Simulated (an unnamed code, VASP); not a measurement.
**Rb (bcc) in two plane-wave programs**

Wanted: the spread between two codes on one cell, functional and k mesh. The cell is taken from a series of runs on this material, whose earlier steps may have relaxed, scaled, displaced or heated it; both programs get it as it stands.

Program: the unnamed code. Level of theory: plane waves, with VASP 6.6.1 beside it; PBE0. Results are calculated unless marked as measured.

### 1. The starting structure

Symmetry: Im-3m, No. 229, cubic system. Conventional cell: a = 5.585 Å, b = 5.585 Å, c = 5.585 Å, α = 90.00°, β = 90.00°, γ = 90.00°. Rb has 8 Rb at 4.84 Å nearest.

Structure file:

```xyz
1
Lattice="-2.7925 2.7925 2.7925 2.7925 -2.7925 2.7925 2.7925 2.7925 -2.7925" Properties=species:S:1:pos:R:3 pbc="T T T"
Rb    0.0000    0.0000    0.0000
```

### 2. VASP: single point, PBE0

With cell and atoms fixed, the geometry can't cause a difference; cores, projectors, grids and the points listed under the comparison can.

Lines of VASP's logs that name or quote its potential files are left out.

The run reads the wave functions of an earlier VASP run, which isn't shown here.

Contents of INCAR:

```
SYSTEM = Rb
PREC = Accurate
ENCUT = 400
EDIFF = 1E-06
NELM = 100
ISMEAR = -1
SIGMA = 0.05
LREAL = .FALSE.
ALGO = Normal
LHFCALC = .TRUE.
AEXX = 0.25
GGA = PE
LASPH = .TRUE.
NBANDS = 10
PRECFOCK = Fast
LORBIT = 11
LWAVE = .FALSE.
LCHARG = .FALSE.
KPAR = 8
ISIF = 2
```

Contents of POSCAR:

```
Rb
1.0
   -2.7925000000      2.7925000000      2.7925000000
    2.7925000000     -2.7925000000      2.7925000000
    2.7925000000      2.7925000000     -2.7925000000
Rb
1
Direct
    0.0000000000      0.0000000000      0.0000000000
```

Contents of KPOINTS:

```
Automatic mesh
0
Gamma
6 6 6
0 0 0
```

The projector-augmented-wave data sets are Rb_sv (PBE family, release 64).

On the command line:

```bash
mpirun -np 8 vasp_std
```

Numbers of over 12 decimals in the logs are rounded to 6 here.

The log of the run:

```text
[banner, memory and clock lines left out]
running    8 mpi-ranks, on    1 nodes
 distrk:  each k-point on    1 cores,    8 groups
 distr:  one band on    1 cores,    1 groups

 POSCAR found type information on POSCAR Rb
 POSCAR found :  1 types and       1 ions
|                                                                             |
|           W    W    AA    RRRRR   N    N  II  N    N   GGGG   !!!           |
|           W    W   A  A   R    R  NN   N  II  NN   N  G    G  !!!           |
|           W    W  A    A  R    R  N N  N  II  N N  N  G       !!!           |
|           W WW W  AAAAAA  RRRRR   N  N N  II  N  N N  G  GGG   !            |
|           WW  WW  A    A  R   R   N   NN  II  N   NN  G    G                |
|           W    W  A    A  R    R  N    N  II  N    N   GGGG   !!!           |
|                                                                             |
|     For optimal performance we recommend to set                             |
|       NCORE = 2 up to number-of-cores-per-socket                            |
|     NCORE specifies how many cores store one orbital (NPAR=cpu/NCORE).      |
|     This setting can greatly improve the performance of VASP for DFT.       |
|     The default, NCORE=1 might be grossly inefficient on modern             |
|     multi-core architectures or massively parallel machines. Do your        |
|     Unfortunately you need to use the default for GW and RPA                |
|     calculations (for HF NCORE is supported but not extensively tested      |
|     yet).                                                                   |
|                                                                             |

 LDA part: xc-table for (Slater+PW92), standard interpolation
 found WAVECAR, reading the header
 POSCAR, INCAR and KPOINTS ok, starting setup
 FFT: planning ... GRIDC
 FFT: planning ... GRID_SOFT
 FFT: planning ... GRID
 reading WAVECAR
 the WAVECAR file was read successfully
 initial charge from wavefunction
 entering main loop
       N       E                     dE             d eps       ncg     rms          rms(c)
DAV:   1    -0.112369514489E+01   -0.11237E+01   -0.12223E-01   374   0.313E+00    0.711E-01
DAV:   2    -0.112501577272E+01   -0.13206E-02   -0.30831E-03   462   0.299E-01    0.424E-01
DAV:   3    -0.112520603135E+01   -0.19026E-03   -0.35539E-04   480   0.107E-01    0.268E-01
DAV:   4    -0.112529406589E+01   -0.88035E-04   -0.73875E-05   494   0.650E-02    0.170E-01
DAV:   5    -0.112533166144E+01   -0.37596E-04   -0.24961E-05   478   0.387E-02    0.109E-01
DAV:   6    -0.112534597919E+01   -0.14318E-04   -0.50047E-06   466   0.237E-02    0.697E-02
DAV:   7    -0.112535119595E+01   -0.52168E-05   -0.19422E-06   308   0.147E-02    0.446E-02
DAV:   8    -0.112535299393E+01   -0.17980E-05   -0.72854E-07   198   0.975E-03    0.284E-02
DAV:   9    -0.112535355871E+01   -0.56478E-06   -0.31180E-07   188   0.615E-03
   1 F= -.11253536E+01 E0= -.11177366E+01  d E =-.152339E-01
```

Parts of OUTCAR (step 2):

```text
ion  position               nearest neighbor table
   1  0.000  0.000  0.000-

  LATTYP: Found a body centered cubic cell.
 ALAT       =     5.5850000000

 Subroutine GETGRP returns: Found 48 space group operations
 (whereof 48 operations were pure point group operations)

The static configuration has the point symmetry O_h .

 Found     16 irreducible k-points:

   k-points           NKPTS =     16   k-points in BZ     NKDIM =    216   number of bands    NBANDS=     10

   dimension x,y,z NGX =    32 NGY =   32 NGZ =   32
   dimension x,y,z NGXF=    64 NGYF=   64 NGZF=   64

   ENCUT  =  400.0 eV  29.40 Ry    5.42 a.u.   7.89  7.89  7.89*2*pi/ulx,y,z

   NELECT =       9.0000    total number of electrons

 k-points in reciprocal lattice and weights: Automatic mesh
   0.00000000  0.00000000  0.00000000       0.005
   0.16666667  0.00000000  0.00000000       0.056
   0.33333333  0.00000000  0.00000000       0.056
   0.50000000  0.00000000  0.00000000       0.028
   0.16666667  0.16666667  0.00000000       0.111
   0.33333333  0.16666667 -0.00000000       0.222
   0.33333333  0.33333333  0.00000000       0.037
   0.16666667  0.16666667  0.16666667       0.037
   0.33333333  0.16666667  0.16666667       0.056
[...]
0.50000000  0.50000000  0.33333333       0.056
   0.50000000  0.50000000  0.50000000       0.005

  exchange ACFDT corr.  =         0.00000000  see jH, gK, PRB 81, 115126

 average (electrostatic) potential at core
       1 -36.4103

 E-fermi :   0.1979

 k-point     1 :       0.0000    0.0000    0.0000
  band No.  band energies     occupation
      1     -31.7004      2.00000
      2     -14.5472      2.00000
      3     -14.5472      2.00000
      4     -14.5472      2.00000
      5      -2.6762      2.00000
      6       4.6946      0.00000
      7       4.6946      0.00000
      8       4.6946      0.00000
      9       5.6863      0.00000
     10       5.6863      0.00000

 k-point     2 :       0.1667    0.0000    0.0000
  band No.  band energies     occupation
      1     -31.6990      2.00000
      2     -14.5775      2.00000
      3     -14.5567      2.00000
      4     -14.5471      2.00000
      5      -2.2567      2.00000
      6       3.9921      0.00000
      7       4.2540      0.00000
      8       5.0170      0.00000
      9       5.4011      0.00000
     10       5.5597      0.00000

 k-point     3 :       0.3333    0.0000    0.0000
  band No.  band energies     occupation
      1     -31.6963      2.00000
      2     -14.6359      2.00000
      3     -14.5755      2.00000
      4     -14.5468      2.00000
      5      -1.0501      2.00000
      6       2.5657      0.00000
      7       3.6783      0.00000
      8       5.5474      0.00000
      9       5.6339      0.00000
     10       5.9351      0.00000

  Total        0.1368453      0.1368453      0.1368453      0.0000000     -0.0000000      0.0000000
  in kB        2.5171035      2.5171035      2.5171035      0.0000000     -0.0000000      0.0000000
  external PRESSURE =       2.5171035 kB  Pullay stress =       0.0000000 kB

  energy-cutoff  :      400.00
  volume of cell :       87.10
      direct lattice vectors                 reciprocal lattice vectors
    -2.792500000  2.792500000  2.792500000     0.000000000  0.179051030  0.179051030
     2.792500000 -2.792500000  2.792500000     0.179051030  0.000000000  0.179051030
     2.792500000  2.792500000 -2.792500000     0.179051030  0.179051030  0.000000000

 POSITION                                       TOTAL-FORCE (eV/Angst)
 -----------------------------------------------------------------------------------
      0.00000      0.00000      0.00000        -0.000000      0.000000      0.000000
 -----------------------------------------------------------------------------------
    total drift:                               -0.000000      0.000000     -0.000000

  FREE ENERGIE OF THE ION-ELECTRON SYSTEM (eV)
  ---------------------------------------------------
  free  energy   TOTEN  =        -1.1253535587 eV

  energy  without entropy=       -1.1101196707  energy(sigma->0) =       -1.11773661

 total charge
# of ion       s       p       d       tot
------------------------------------------
    1        1.965   5.388   0.004   7.357

[... 3 further parts left out ...]
```

This run has no spin polarisation. Its electron count is odd, so without a moment it is a metal by construction. The k-mesh is coarse for unscreened exact exchange, which converges slowly with it.

### 3. The unnamed code: single point, PBE0

The unnamed code runs on its default PAW (the set named soft_2) files.

The same cell, functional, mesh and smearing now go to the unnamed code.

Contents of input.yaml:

```yaml
crystal:
  lattice:
    - [-2.7925, 2.7925, 2.7925]
    - [2.7925, -2.7925, 2.7925]
    - [2.7925, 2.7925, -2.7925]
  atoms:
    - { symbol: Rb, position: [0.0, 0.0, 0.0] }
basis:
  ecutwfc: 420
  xc_grid: 2
hamiltonian:
  xc: pbe0
kpoints:
  mp_grid: { grid: [6, 6, 6] }
scf:
  occupations: { method: fermi_dirac, width: 0.05 }
  max_iter: 150
output:
  forces: true
  stress: true
checkpoint:
  write: "../Rb.pbe0.run"
  compress: false
  write_wavefunctions: false
  write_every: 100000
```

On the command line:

```bash
dft run input.yaml --threads 8 --pin off --max-ram 13189MiB --backend cpu --events-out ev --progress --plain --runs-dir out
```

The log of the run:

```text
Warning: output.stress: scf.convergence.dr2_threshold = 1e-7 eV (the SCF's general default) is looser than the 1e-10 eV advised for a printed stress (1e-10 eV for each atom of the cell: 1). What an SCF threshold leaves in a stress goes as its square root, and in the free energy as the threshold itself, and one threshold admits the most on a small cell: [figures from the program's tests cut] Set scf.convergence.dr2_threshold to 1e-10 eV or tighter. The threshold is an SCF's pass mark: one that does not reach it within its budget of iterations ends unconverged, or closes short of it on a stop that the run arms, and scf.convergence.dr2_threshold's page says what that costs each kind of run
Warning: output.stress: scf.exx.energy_threshold = 1e-6 eV is looser than the 1e-8 eV advised for a stress under a hybrid functional (1e-8 eV for each atom of the cell: 1). Every SCF of the exchange loop can meet its threshold on dr2 while the loop round them stops early: no threshold on dr2 bounds what that leaves in the stress. Set scf.exx.energy_threshold to 1e-8 eV or tighter. The threshold is the loop's pass mark: a loop that does not reach it within its budget of cycles ends unconverged, and scf.exx.energy_threshold's page has the law
Engine: dft, aarch64-unknown-linux-gnu
Pseudopotentials: kind: paw
Pseudopotential: Rb, paw, valence charge 9, recommended cutoff 420 eV (normal), Rb.paw
Functional definition: PBE0
  parameter a = 0.25
  parameter kappa = 0.804
  parameter beta = 0.066725
  exchange = (1 - a)*pbe_x(kappa = kappa, mu = beta*pi^2/3) + a*exact_x
  correlation = pbe_c(beta = beta)
Crystal: 1 atoms, lattice volume = 87.104 Å³
Basis set: ecut = 420 eV, 1721 PW (Γ), exchange–correlation on 72×72×72 points (8 copies of the dense FFT grid, shifted against one another)
Bands: 9, of which v1, the nominal top of the filled ones, is band 5 counted from 1 (4 counted from 0)
Symmetry: 48 space group operations
Space group: Im-3m (ITA 229), of the structure as read, at distance tolerance 4.4e-5 Å
k-points: 16 of 216
Non-local potential: Rb, projectors of the file, l = 0: 3, l = 1: 2, l = 2: 2
PAW form: soft (Blöchl's): semilocal exchange-correlation on the pseudo side does not see the compensation charge
PAW frozen core: Rb, regenerated for the run's functional, and the local potential with it (the file was generated under x = pbe(κ = 0.804, μ = 0.219515), c = pbe(β = 0.066725))
PAW one-centre angular grid: Rb, 110 points (default); XC on 64 Gauss nodes
Initial density: superposition of atomic densities (neutral atoms: chi_scale 0, normalization atom), corrected by the library's trained network
Initial wavefunctions: pseudopotential atomic-orbital guess
Functional: x = pbe(κ = 0.804, μ = 0.219515), c = pbe(β = 0.066725), warm-up for x = 0.75 pbe(κ = 0.804, μ = 0.219515) + 0.25 exact, c = pbe(β = 0.066725)
SCF iter   1: F=—  HF=-3267.338953 eV  |F-HF|=—  |Δ(HF+E_count)|=         —  Δρ=6.76e-4  dr2=3.45e-4  ethr=1.77e-3  ⟨swp⟩=11.2  Hψ=884  notcnv=0
preconditioner: auto → none  [insulator: Δε(μ)=0.229 eV  Ē_g=3.714 eV  σ=0.050 eV  W_gap=0.55  n_scr=12 (ndim 8)  ℏωp=4.0 eV  f_vac=0.000  D(μ)=2.23/eV (n_scr^D=12)]
iter 2 solved again at ethr=2.06e-7 eV; its pass at ethr=3.83e-6 eV (dr2=1.86e-5 eV) is discarded
SCF iter   2: F=—  HF=-3267.338909 eV  |F-HF|=—  |Δ(HF+E_count)|=   4.39e-5  Δρ=2.02e-4  dr2=1.87e-5  ethr=2.06e-7  ⟨swp⟩=2.1  Hψ=572  notcnv=0  defer=1
SCF iter   3: F=—  HF=-3267.338902 eV  |F-HF|=—  |Δ(HF+E_count)|=   6.96e-6  Δρ=3.74e-5  dr2=5.55e-7  ethr=2.06e-7  ⟨swp⟩=3.0  Hψ=277  notcnv=0
SCF iter   4: F=—  HF=-3267.338902 eV  |F-HF|=—  |Δ(HF+E_count)|=   3.70e-7  Δρ=6.48e-6  dr2=1.65e-8  ethr=6.17e-9  ⟨swp⟩=3.0  Hψ=284  notcnv=0
SCF iter   5: F=-3267.338902 eV  HF=-3267.338902 eV  |F-HF|=2.17e-10  |Δ(HF+E_count)|=   2.40e-8  Δρ=7.36e-7  dr2=4.44e-10  ethr=1.83e-10  ⟨swp⟩=3.4  Hψ=291  notcnv=0
SCF 1 converged in 5 iterations: F = -3267.338902 eV  dr2 = 4.44e-10
  greatest PAW one-centre occupation: 0.975 electrons in one spin orbital (limit 2), on the Rb atom at site 0 (counted from 0), in its partial waves of l = 0
Initial density: handed on by an earlier stage of this run
Initial wavefunctions: those handed on with the density
Functional: x = 0.75 pbe(κ = 0.804, μ = 0.219515) + 0.25 exact, c = pbe(β = 0.066725)
Frozen-core exchange: fock
iter 1 solved again at ethr=2.83e-6 eV; its pass at ethr=1.00e-1 eV (dr2=2.55e-4 eV) is discarded
SCF iter   1: F=—  HF=-3269.594803 eV  |F-HF|=—  |Δ(HF+E_count)|=         —  Δρ=8.21e-4  dr2=3.70e-4  ethr=2.83e-6  ⟨swp⟩=6.3  Hψ=861  notcnv=0
preconditioner: auto → none  [insulator: Δε(μ)=0.475 eV  Ē_g=4.793 eV  σ=0.050 eV  W_gap=0.56  n_scr=12 (ndim 8)  ℏωp=4.0 eV  f_vac=0.000  D(μ)=2.19/eV (n_scr^D=12)]
SCF iter   2: F=—  HF=-3269.594876 eV  |F-HF|=—  |Δ(HF+E_count)|=   7.30e-5  Δρ=4.06e-4  dr2=1.62e-4  ethr=2.83e-6  ⟨swp⟩=2.0  Hψ=218  notcnv=0
SCF iter   3: F=—  HF=-3269.594906 eV  |F-HF|=—  |Δ(HF+E_count)|=   3.06e-5  Δρ=1.19e-5  dr2=9.45e-5  ethr=7.70e-7  ⟨swp⟩=2.6  Hψ=228  notcnv=0
SCF iter   4: F=—  HF=-3269.595794 eV  |F-HF|=—  |Δ(HF+E_count)|=   8.87e-4  Δρ=8.37e-5  dr2=7.30e-6  ethr=6.27e-10  ⟨swp⟩=5.7  Hψ=663  notcnv=0  defer=1
SCF iter   5: F=—  HF=-3269.595794 eV  |F-HF|=—  |Δ(HF+E_count)|=   5.74e-7  Δρ=1.34e-5  dr2=2.18e-6  ethr=6.27e-10  ⟨swp⟩=4.1  Hψ=435  notcnv=0
SCF iter   6: F=—  HF=-3269.595794 eV  |F-HF|=—  |Δ(HF+E_count)|=   8.52e-8  Δρ=1.57e-6  dr2=2.02e-6  ethr=6.27e-10  ⟨swp⟩=3.0  Hψ=291  notcnv=0
SCF iter   7: F=-3269.595810 eV  HF=-3269.595810 eV  |F-HF|=2.42e-8  |Δ(HF+E_count)|=   1.62e-5  Δρ=1.22e-5  dr2=1.90e-7  ethr=2.27e-11  ⟨swp⟩=5.6  Hψ=635  notcnv=0  defer=1
SCF 2 stopped early in 7 iterations: F = -3269.595810 eV  dr2 = 1.90e-7
  greatest PAW one-centre occupation: 0.974 electrons in one spin orbital (limit 2), on the Rb atom at site 0 (counted from 0), in its partial waves of l = 0
hybrid outer 1: dexx = +1.037e-3 eV, tail = 1.08e-6 eV
Frozen-core exchange: fock
SCF iter   1: F=—  HF=-3269.595796 eV  |F-HF|=—  |Δ(HF+E_count)|=         —  Δρ=1.05e-5  dr2=7.12e-7  ethr=6.03e-8  ⟨swp⟩=4.6  Hψ=392  notcnv=0
preconditioner: auto → none  [insulator: Δε(μ)=0.480 eV  Ē_g=4.798 eV  σ=0.050 eV  W_gap=0.56  n_scr=12 (ndim 8)  ℏωp=4.0 eV  f_vac=0.000  D(μ)=2.19/eV (n_scr^D=12)]
SCF iter   2: F=—  HF=-3269.595796 eV  |F-HF|=—  |Δ(HF+E_count)|=   6.84e-9  Δρ=3.86e-6  dr2=6.67e-7  ethr=5.57e-10  ⟨swp⟩=3.2  Hψ=277  notcnv=0
SCF iter   3: F=—  HF=-3269.595796 eV  |F-HF|=—  |Δ(HF+E_count)|=  4.55e-11  Δρ=8.13e-7  dr2=6.62e-7  ethr=5.41e-11  ⟨swp⟩=3.0  Hψ=234  notcnv=0
SCF iter   4: F=-3269.595815 eV  HF=-3269.595815 eV  |F-HF|=4.18e-10  |Δ(HF+E_count)|=   1.95e-5  Δρ=1.17e-6  dr2=5.08e-9  ethr=2.97e-12  ⟨swp⟩=4.9  Hψ=402  notcnv=0  defer=1
SCF 3 converged in 4 iterations: F = -3269.595815 eV  dr2 = 5.08e-9
  Residual-converged pass: ⟨swp⟩=2.0  Hψ=191  notcnv=0  max |occ|·‖R‖ = 2.4e-6 eV (tolerance 2.4e-6 eV)  dr2=5.08e-9  dr2_onsite=3.48e-11  max |Δocc| = 4.1e-16
hybrid outer 2: dexx = +2.240e-8 eV, tail = 1.07e-8 eV, Δε = 9.57e-4 eV (about 1.07e-4 eV left of the loop's levels)
hybrid SCF converged: 2 outer / 11 inner (+5 warm-up), last move |dexx| = 2.24e-8 eV, tail = 1.07e-8 eV
Stability not checked: this state was not tested for a lower state beside it, because the functional holds exact exchange (a hybrid, or Hartree-Fock), whose exchange loop this test does not read (fock_operator; see scf.lower_state_search)
Free energy (F): -3269.595815 eV
Frozen-core exchange: fock
Harris-Foulkes:  -3269.595815 eV  (|F-HF|=4.18e-10)
Internal energy: -3269.580578 eV  (E = F + TS)
E sigma→0 (E₀):  -3269.588197 eV
Entropy (-TS):   -0.015237 eV (-15.237 meV/atom)
Fermi energy:    2.214888 eV
--- Per-component energies (eV) ---
  E_band       = -133.810284
  E_kinetic    = 191.025192
  E_local      = -698.682920  (includes V_loc(G=0)·N_el)
  E_nonlocal   = 172.944274
  E_hartree    = 194.983208
  E_xc         = -99.766548
  E_vxc        = -104.451571  (∫ρ·V_xc dr)
  E_exx        = -22.982212  (= α·E_x^exact, valence–valence)
  E_paw        = -2626.739505  (= ΣΔE_a)
  E_vpaw       = -38.647806  (= ΣTr[D̂ρ^β])
  E_aug_tail   = -0.000001  (compensation charges beyond the density's cutoff)
  E_ewald      = -380.008719
  E_core_change = -0.353347  (= ΣΔE_core)
  E_smearing   = -0.015237  (= −TS)
  E_closure    = 0.000000  (closes the sum)
  Σ components = -3269.595815   (vs F -3269.595815, Δ=0.00e0)
--- Forces (eV/Å), atoms counted from 1 ---
  atom   1  Rb     0.00000000    -0.00000000    -0.00000000
  max |Σ_I F_I| component: 2.26e-32 eV/Å
--- Stress (GPa, compression-positive) ---
        0.268558      -0.000000      -0.000000
       -0.000000       0.268558      -0.000000
       -0.000000      -0.000000       0.268558
  P = ⅓ Tr σ = 0.2686 GPa (2.686 kbar)
--- Band table (eV; the first three rows and the last of 16) ---
  k-point 0: bands = ["-29.6960", "-12.5367", "-12.5367", "-12.5367", "-0.6623", "6.7103", "6.7103"]
  k-point 1: bands = ["-29.6946", "-12.5670", "-12.5462", "-12.5366", "-0.2377", "6.0073", "6.2691"]
  k-point 2: bands = ["-29.6919", "-12.6252", "-12.5649", "-12.5363", "0.9808", "4.5834", "5.6942"]
  k-point 15: bands = ["-29.6861", "-12.6178", "-12.6178", "-12.6178", "3.9661", "3.9661", "6.1165"]
  guard bands above this table: 2 of the run's 9 bands. The solve was not asked for them (output.publish_guard_bands: true or output.eigenvalues: true publishes all)
```

The job ended after 5.6 s (8 threads of Arm Neoverse V2, shared host).

In the SCF lines HF is the Harris–Foulkes energy and dr2 the Hartree energy of the density residual, in eV; the loop may stop once dr2 is under the threshold and the program's other checks hold. Hψ counts applications of the Hamiltonian.

The run ends at a pressure of 0.27 GPa.

### 4. Comparison

Known differences besides the potentials themselves: exact exchange at q = 0 is treated differently, which shows on coarse meshes; VASP keeps PBE cores, the unnamed code makes them for the functional; the cutoff is 420 eV in the unnamed code and 400 eV in VASP; VASP takes a coarser grid for exact exchange (PRECFOCK = Fast). Total energies have different zeros and are not compared.

Both answers:

```
      quantity  unnamed  VASP  difference
pressure (GPa)    0.27  0.25       +0.02
```

### 5. What came out

| Quantity | Value |
| --- | --- |
| difference in pressure (single point, PBE0) | 0.017 GPa |

In words: The difference in pressure is 0.017 GPa (single point, PBE0), within the 1 GPa picked in this series as the mark of a large difference. How closely two codes agree says nothing of how well the functional describes the real material.

[Lines on the potential files, build, host, timing and source positions are cut from VASP's logs without a mark.]

[Logs are printed without paths, hosts, clocks, repeated set-up lines and the standing remarks that a program may print on its own settings, such as how far it seeks lower states.]

[Hosts, paths, dates, database ids (printed as entryN), source tags and the programs' standing remarks are cut or masked in the printed files.]

[VASP runs that did not converge can be left out without a line of their own.]
